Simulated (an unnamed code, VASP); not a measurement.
**Cross-check of Zr3N4 (Pnma) between VASP and the unnamed code**

One calculation is typed for both programs; each brings its own data sets. How far apart do they land? Of the first pair: The structure shown is the start of the unnamed-code relaxation below; VASP solves that cell, so the two are compared at the walk's first step.

Calculated with the unnamed code; plane waves, with VASP 6.6.1 beside it; PBEsol.

## Step 1: The structure

The structure is orthorhombic, space group Pnma (No. 62). Conventional cell: a = 9.802 Å, b = 3.284 Å, c = 10.824 Å, α = 90.00°, β = 90.00°, γ = 90.00°. Nearest to Zr lie 6 N at 2.08 to 2.37 Å. Nearest to Zr lie 6 N at 2.10 to 2.46 Å. Nearest to Zr lie 6 N at 2.10 to 2.37 Å. Nearest to N lie 4 Zr at 2.08 to 2.18 Å. Nearest to N lie 4 Zr at 2.10 to 2.37 Å. Nearest to N lie 5 Zr at 2.32 to 2.37 Å. Farther neighbours and most contacts between anions are not listed.

Structure file:

```xyz
28
Lattice="9.8018 0.0000 0.0000 0.0000 3.2836 0.0000 0.0000 0.0000 10.8241" Properties=species:S:1:pos:R:3 pbc="T T T"
Zr    7.1641    0.8209    7.0067
Zr    2.6378    2.4627    3.8174
Zr    2.2632    0.8209    9.2295
Zr    7.5387    2.4627    1.5947
Zr    5.9468    0.8209    9.8107
Zr    3.8550    2.4627    1.0135
Zr    1.0459    0.8209    6.4255
Zr    8.7559    2.4627    4.3986
Zr    5.5774    0.8209    4.0623
Zr    4.2244    2.4627    6.7618
Zr    0.6765    0.8209    1.3497
Zr    9.1253    2.4627    9.4744
N     3.8910    0.8209   10.5231
N     5.9108    2.4627    0.3011
N     8.7919    0.8209    5.7131
N     1.0099    2.4627    5.1110
N     0.0535    0.8209    8.3818
N     9.7483    2.4627    2.4423
N     4.9544    0.8209    7.8544
N     4.8474    2.4627    2.9697
N     8.4009    0.8209    0.2011
N     1.4009    2.4627   10.6230
N     3.5000    0.8209    5.2110
N     6.3018    2.4627    5.6132
N     7.2253    2.4627    8.4994
N     2.5765    0.8209    2.3247
N     2.3244    2.4627    7.7368
N     7.4774    0.8209    3.0874
```

## Step 2: unnamed code: relaxation, PBEsol

The unnamed code runs on its default PAW (the set named soft_2) files.

The two programs are compared at the cell with which this relaxation starts, whose forces are those of its first step.

Input file input.yaml:

```yaml
crystal:
  lattice:
    - [9.8018119, 0.0, 0.0]
    - [0.0, 3.2836218, 0.0]
    - [0.0, 0.0, 10.824134]
  atoms:
    - { symbol: Zr, position: [0.73089116, 0.25, 0.64732594] }
    - { symbol: Zr, position: [0.26910884, 0.75, 0.35267406] }
    - { symbol: Zr, position: [0.23089116, 0.25, 0.85267406] }
    - { symbol: Zr, position: [0.76910884, 0.75, 0.14732594] }
    - { symbol: Zr, position: [0.6067056, 0.25, 0.90637059] }
    - { symbol: Zr, position: [0.3932944, 0.75, 0.09362941] }
    - { symbol: Zr, position: [0.1067056, 0.25, 0.59362941] }
    - { symbol: Zr, position: [0.8932944, 0.75, 0.40637059] }
    - { symbol: Zr, position: [0.56901764, 0.25, 0.37530238] }
    - { symbol: Zr, position: [0.43098236, 0.75, 0.62469762] }
    - { symbol: Zr, position: [0.06901764, 0.25, 0.12469762] }
    - { symbol: Zr, position: [0.93098236, 0.75, 0.87530238] }
    - { symbol: "N", position: [0.39696789, 0.25, 0.97218418] }
    - { symbol: "N", position: [0.60303211, 0.75, 0.02781582] }
    - { symbol: "N", position: [0.89696789, 0.25, 0.52781582] }
    - { symbol: "N", position: [0.10303211, 0.75, 0.47218418] }
    - { symbol: "N", position: [0.00545562, 0.25, 0.77436158] }
    - { symbol: "N", position: [0.99454438, 0.75, 0.22563842] }
    - { symbol: "N", position: [0.50545562, 0.25, 0.72563842] }
    - { symbol: "N", position: [0.49454438, 0.75, 0.27436158] }
    - { symbol: "N", position: [0.85707694, 0.25, 0.01857753] }
    - { symbol: "N", position: [0.14292306, 0.75, 0.98142247] }
    - { symbol: "N", position: [0.35707694, 0.25, 0.48142247] }
    - { symbol: "N", position: [0.64292306, 0.75, 0.51857753] }
    - { symbol: "N", position: [0.73713614, 0.75, 0.78523085] }
    - { symbol: "N", position: [0.26286386, 0.25, 0.21476915] }
    - { symbol: "N", position: [0.23713614, 0.75, 0.71476915] }
    - { symbol: "N", position: [0.76286386, 0.25, 0.28523085] }
basis:
  ecutwfc: 420
  xc_grid: 2
hamiltonian:
  xc: pbesol
kpoints:
  mp_grid: { grid: [3, 8, 3] }
scf:
  occupations: { method: fermi_dirac, width: 0.01 }
  max_iter: 150
output:
  forces: true
  stress: true
relax:
  f_tol: 0.01
  max_steps: 60
  cell: {}
checkpoint:
  write: "../pbesol.run"
  compress: false
  write_wavefunctions: false
  write_every: 100000
```

Started as:

```bash
$ dft run input.yaml --threads 4 --pin off --max-ram 5652MiB --backend cpu --events-out ev --progress --plain --runs-dir out
```

Numbers of over 12 decimals in the logs are rounded to 6 here.

The program printed:

```text
Engine: dft, aarch64-unknown-linux-gnu
Pseudopotentials: kind: paw
Pseudopotential: Zr, paw, valence charge 12, recommended cutoff 420 eV (normal), Zr.paw
Pseudopotential: N, paw, valence charge 5, recommended cutoff 420 eV (normal), N.paw
Functional definition: PBEsol
  exchange = pbesol_x
  correlation = pbesol_c
Crystal: 28 atoms, lattice volume = 348.380 Å³
Basis set: ecut = 420 eV, 6843 PW (Γ), exchange–correlation on 144×48×150 points (8 copies of the dense FFT grid, shifted against one another)
Bands: 140, of which v1, the nominal top of the filled ones, is band 112 counted from 1 (111 counted from 0)
Symmetry: 8 space group operations
Space group: Pnma (ITA 62), of the structure as read, at distance tolerance 7.0e-5 Å
k-points: 20 of 72
Non-local potential: Zr, projectors of the file, l = 0: 3, l = 1: 2, l = 2: 2, l = 3: 2
Non-local potential: N, projectors of the file, l = 0: 2, l = 1: 2, l = 2: 1
PAW form: soft (Blöchl's): semilocal exchange-correlation on the pseudo side does not see the compensation charge
PAW frozen core: Zr, regenerated for the run's functional, and the local potential with it (the file was generated under x = pbe(κ = 0.804, μ = 0.219515), c = pbe(β = 0.066725))
PAW frozen core: N, regenerated for the run's functional, and the local potential with it (the file was generated under x = pbe(κ = 0.804, μ = 0.219515), c = pbe(β = 0.066725))
PAW one-centre angular grid: Zr, 590 points (default); XC on 64 Gauss nodes
PAW one-centre angular grid: N, 110 points (default); XC on 64 Gauss nodes
Initial density: superposition of atomic densities (neutral atoms: chi_scale 0, normalization atom), corrected by the library's trained network
Initial wavefunctions: pseudopotential atomic-orbital guess
Functional: x = pbesol(κ = 0.804, μ = 0.123457), c = pbesol(β = 0.046)
SCF iter   1: F=—  HF=-55646.451669 eV  |F-HF|=—  |Δ(HF+E_count)|=         —  Δρ=1.28e-2  dr2=7.91e-1  ethr=1.77e-3  ⟨swp⟩=5.1  Hψ=10219  notcnv=0  defer=222
preconditioner: auto → Resta (q_TF=auto, 2.535 Å⁻¹)  ε∞=4.0  [insulator: Δε(μ)=0.919 eV  Ē_g=16.260 eV  σ=0.010 eV  W_gap=1.00  n_scr=92 (ndim 8)  ℏωp=28.1 eV  f_vac=0.001  D(μ)=0.00/eV (n_scr^D=0)  ε∞_Penn≈4.0]
SCF iter   2: F=—  HF=-55646.306726 eV  |F-HF|=—  |Δ(HF+E_count)|=   1.45e-1  Δρ=3.93e-3  dr2=9.26e-2  ethr=3.53e-4  ⟨swp⟩=2.6  Hψ=4329  notcnv=0  defer=439
SCF iter   3: F=—  HF=-55646.290168 eV  |F-HF|=—  |Δ(HF+E_count)|=   1.66e-2  Δρ=9.59e-4  dr2=3.14e-3  ethr=4.13e-5  ⟨swp⟩=2.0  Hψ=3425  notcnv=0  defer=452
SCF iter   4: F=—  HF=-55646.289737 eV  |F-HF|=—  |Δ(HF+E_count)|=   4.30e-4  Δρ=1.96e-4  dr2=1.32e-4  ethr=1.40e-6  ⟨swp⟩=2.0  Hψ=3485  notcnv=0  defer=452
SCF iter   5: F=—  HF=-55646.289733 eV  |F-HF|=—  |Δ(HF+E_count)|=   3.84e-6  Δρ=5.26e-5  dr2=8.69e-6  ethr=5.88e-8  ⟨swp⟩=2.0  Hψ=3520  notcnv=0  defer=452
SCF iter   6: F=—  HF=-55646.289759 eV  |F-HF|=—  |Δ(HF+E_count)|=   2.60e-5  Δρ=1.27e-5  dr2=5.64e-7  ethr=3.88e-9  ⟨swp⟩=2.0  Hψ=3971  notcnv=0  defer=452
SCF iter   7: F=-55646.289760 eV  HF=-55646.289760 eV  |F-HF|=3.64e-10  |Δ(HF+E_count)|=   2.06e-7  Δρ=2.85e-6  dr2=3.33e-8  ethr=4.46e-11  ⟨swp⟩=4.0  Hψ=8551  notcnv=0
SCF 1 converged in 7 iterations: F = -55646.289760 eV  dr2 = 3.33e-8
  greatest PAW one-centre occupation: 0.996 electrons in one spin orbital (limit 2), on the Zr atom at site 7 (counted from 0), in its partial waves of l = 0
relax step   1: F+E_penalty+E_count = -55646.28975964 eV  Δ(F+E_penalty+E_count) = +0.000e0 eV  max|allowed force component| = 7.202e-2 eV/Å  Δτ_max = 0.0000 Å  P = -4.844 GPa  Ω = 348.380 Å³  (7 SCF iters, dr2 threshold 1.00e-7 eV, accepted)
[...]
relax step   8: F+E_penalty+E_count = -55646.42470595 eV  Δ(F+E_penalty+E_count) = -5.715e-4 eV  max|allowed force component| = 8.068e-4 eV/Å  Δτ_max = 0.0011 Å  P = +0.000 GPa  Ω = 339.777 Å³  energy of the carried Pulay correction = +5.038e-4 eV  (6 SCF iters, dr2 threshold 3.77e-8 eV, accepted)
[...]
relax step   9: F+E_penalty+E_count = -55646.42422922 eV  Δ(F+E_penalty+E_count) = +4.767e-4 eV  max|allowed force component| = 8.167e-4 eV/Å  Δτ_max = 0.0000 Å  P = -0.001 GPa  Ω = 339.777 Å³  stress off target by 3.90e-3 GPa  SCF on the basis re-selected at this cell (its energy is not comparable with the rows above)  (7 SCF iters)
basis re-selected at this cell: Δ(F+E_penalty+E_count) = +4.767e-4 eV, ΔP = -0.001 GPa vs the last step (what re-selecting the basis moved, of the pressure what is left beyond the Pulay correction that the steps carried, after the strain that the cell walked since its last selection, with what the two solves' SCF thresholds leave and, on support functions, any second-order correction that the steps lacked; it is no m [...]
SCF converged after 7 iterations
Free energy (F): -55646.424229 eV
Harris-Foulkes:  -55646.424229 eV  (|F-HF|=0.00e0)
Internal energy: -55646.424229 eV  (E = F + TS)
E sigma→0 (E₀):  -55646.424229 eV
Fermi energy:    14.422402 eV
--- Per-component energies (eV) ---
  E_band       = -618.443502
  E_kinetic    = 6117.458504
  E_local      = -9299.767774  (includes V_loc(G=0)·N_el)
  E_nonlocal   = 1672.892280
  E_hartree    = 2845.548180
  E_xc         = -2903.663807
  E_vxc        = -3533.998514  (∫ρ·V_xc dr)
  E_paw        = -36745.995797  (= ΣΔE_a)
  E_vpaw       = -1266.126099  (= ΣTr[D̂ρ^β])
  E_aug_tail   = 0.001742  (compensation charges beyond the density's cutoff)
  E_ewald      = -17335.335783
  E_core_change = 2.438226  (= ΣΔE_core)
  E_smearing   = -0.000000  (= −TS)
  E_closure    = 0.000000  (closes the sum)
  Σ components = -55646.424229   (vs F -55646.424229, Δ=0.00e0)
--- Forces (eV/Å), atoms counted from 1 ---
  atom   1  Zr    -0.00028781     0.00000000     0.00017043
  atom   2  Zr     0.00028781     0.00000000    -0.00017043
  atom   3  Zr    -0.00028781     0.00000000    -0.00017043
  atom   4  Zr     0.00028781     0.00000000     0.00017043
  atom   5  Zr    -0.00019588    -0.00000000    -0.00081665
  atom   6  Zr     0.00019588     0.00000000     0.00081665
  atom   7  Zr    -0.00019588     0.00000000     0.00081665
  atom   8  Zr     0.00019588     0.00000000    -0.00081665
  atom   9  Zr     0.00013329     0.00000000    -0.00035225
  atom  10  Zr    -0.00013329     0.00000000     0.00035225
  atom  11  Zr     0.00013329     0.00000000     0.00035225
  atom  12  Zr    -0.00013329     0.00000000    -0.00035225
  atom  13  N     -0.00013385     0.00000000    -0.00037220
  atom  14  N      0.00013385     0.00000000     0.00037220
  atom  15  N     -0.00013385     0.00000000     0.00037220
  atom  16  N      0.00013385     0.00000000    -0.00037220
  atom  17  N     -0.00015232     0.00000000    -0.00008520
  atom  18  N      0.00015232     0.00000000     0.00008520
  atom  19  N     -0.00015232     0.00000000     0.00008520
  atom  20  N      0.00015232     0.00000000    -0.00008520
  atom  21  N     -0.00067386     0.00000000     0.00025351
  atom  22  N      0.00067386    -0.00000000    -0.00025351
  atom  23  N     -0.00067386    -0.00000000    -0.00025351
  atom  24  N      0.00067386     0.00000000     0.00025351
  atom  25  N     -0.00001435     0.00000000     0.00028057
  atom  26  N      0.00001435     0.00000000    -0.00028057
  atom  27  N     -0.00001435     0.00000000    -0.00028057
  atom  28  N      0.00001435     0.00000000     0.00028057
  max |Σ_I F_I| component: 3.06e-18 eV/Å
--- Stress (GPa, compression-positive) ---
       -0.003901       0.000000       0.000000
        0.000000      -0.000239       0.000000
        0.000000       0.000000       0.001133
  P = ⅓ Tr σ = -0.0010 GPa (-0.010 kbar)
--- Relaxed structure (7 steps of the walk, 7 accepted, 2 SCFs on fresh bases) ---
  F+E_penalty+E_count = -55646.42422922 eV   max|allowed force component| = 8.167e-4 eV/Å   (the final SCF, on the basis selected at the relaxed cell)
  cell:  # Å, volume = 339.7769 Å³
    - [9.660755, 0.0, 0.0]
    - [0.0, 3.265852, 0.0]
    - [0.0, 0.0, 10.769269]
  atoms:
    - { symbol: Zr, position: [0.732465, 0.25, 0.649075] }
    - { symbol: Zr, position: [0.267535, 0.75, 0.350925] }
    - { symbol: Zr, position: [0.232465, 0.25, 0.850925] }
    - { symbol: Zr, position: [0.767535, 0.75, 0.149075] }
    - { symbol: Zr, position: [0.608299, 0.25, 0.906959] }
    - { symbol: Zr, position: [0.391701, 0.75, 0.093041] }
    - { symbol: Zr, position: [0.108299, 0.25, 0.593041] }
    - { symbol: Zr, position: [0.891701, 0.75, 0.406959] }
    - { symbol: Zr, position: [0.568812, 0.25, 0.376475] }
    - { symbol: Zr, position: [0.431188, 0.75, 0.623525] }
    - { symbol: Zr, position: [0.068812, 0.25, 0.123525] }
    - { symbol: Zr, position: [0.931188, 0.75, 0.876475] }
    - { symbol: N, position: [0.397404, 0.25, 0.971763] }
    - { symbol: N, position: [0.602596, 0.75, 0.028237] }
    - { symbol: N, position: [0.897404, 0.25, 0.528237] }
    - { symbol: N, position: [0.102596, 0.75, 0.471763] }
    - { symbol: N, position: [0.0036846, 0.25, 0.773571] }
    - { symbol: N, position: [0.996315, 0.75, 0.226429] }
    - { symbol: N, position: [0.503685, 0.25, 0.726429] }
    - { symbol: N, position: [0.496315, 0.75, 0.273571] }
    - { symbol: N, position: [0.855710, 0.25, 0.018564] }
    - { symbol: N, position: [0.144290, 0.75, 0.981436] }
    - { symbol: N, position: [0.355710, 0.25, 0.481436] }
    - { symbol: N, position: [0.644290, 0.75, 0.518564] }
    - { symbol: N, position: [0.735296, 0.75, 0.786466] }
    - { symbol: N, position: [0.264704, 0.25, 0.213534] }
    - { symbol: N, position: [0.235296, 0.75, 0.713534] }
    - { symbol: N, position: [0.764704, 0.25, 0.286466] }
```

Elapsed: 2.5 min, on 4 threads of Arm Neoverse V2, shared host.

In the SCF lines HF is the Harris–Foulkes energy and dr2 the Hartree energy of the density residual, in eV; the loop may stop once dr2 is under the threshold and the program's other checks hold. Hψ counts applications of the Hamiltonian.

(Continued in part 2 of 3.)

[Lines on the potential files, build, host, timing and source positions are cut from VASP's logs without a mark.]

[Logs are printed without paths, hosts, clocks, repeated set-up lines and the standing remarks that a program may print on its own settings, such as how far it seeks lower states.]

[Hosts, paths, dates, database ids (printed as entryN), source tags and the programs' standing remarks are cut or masked in the printed files.]

[VASP runs that did not converge can be left out without a line of their own.]
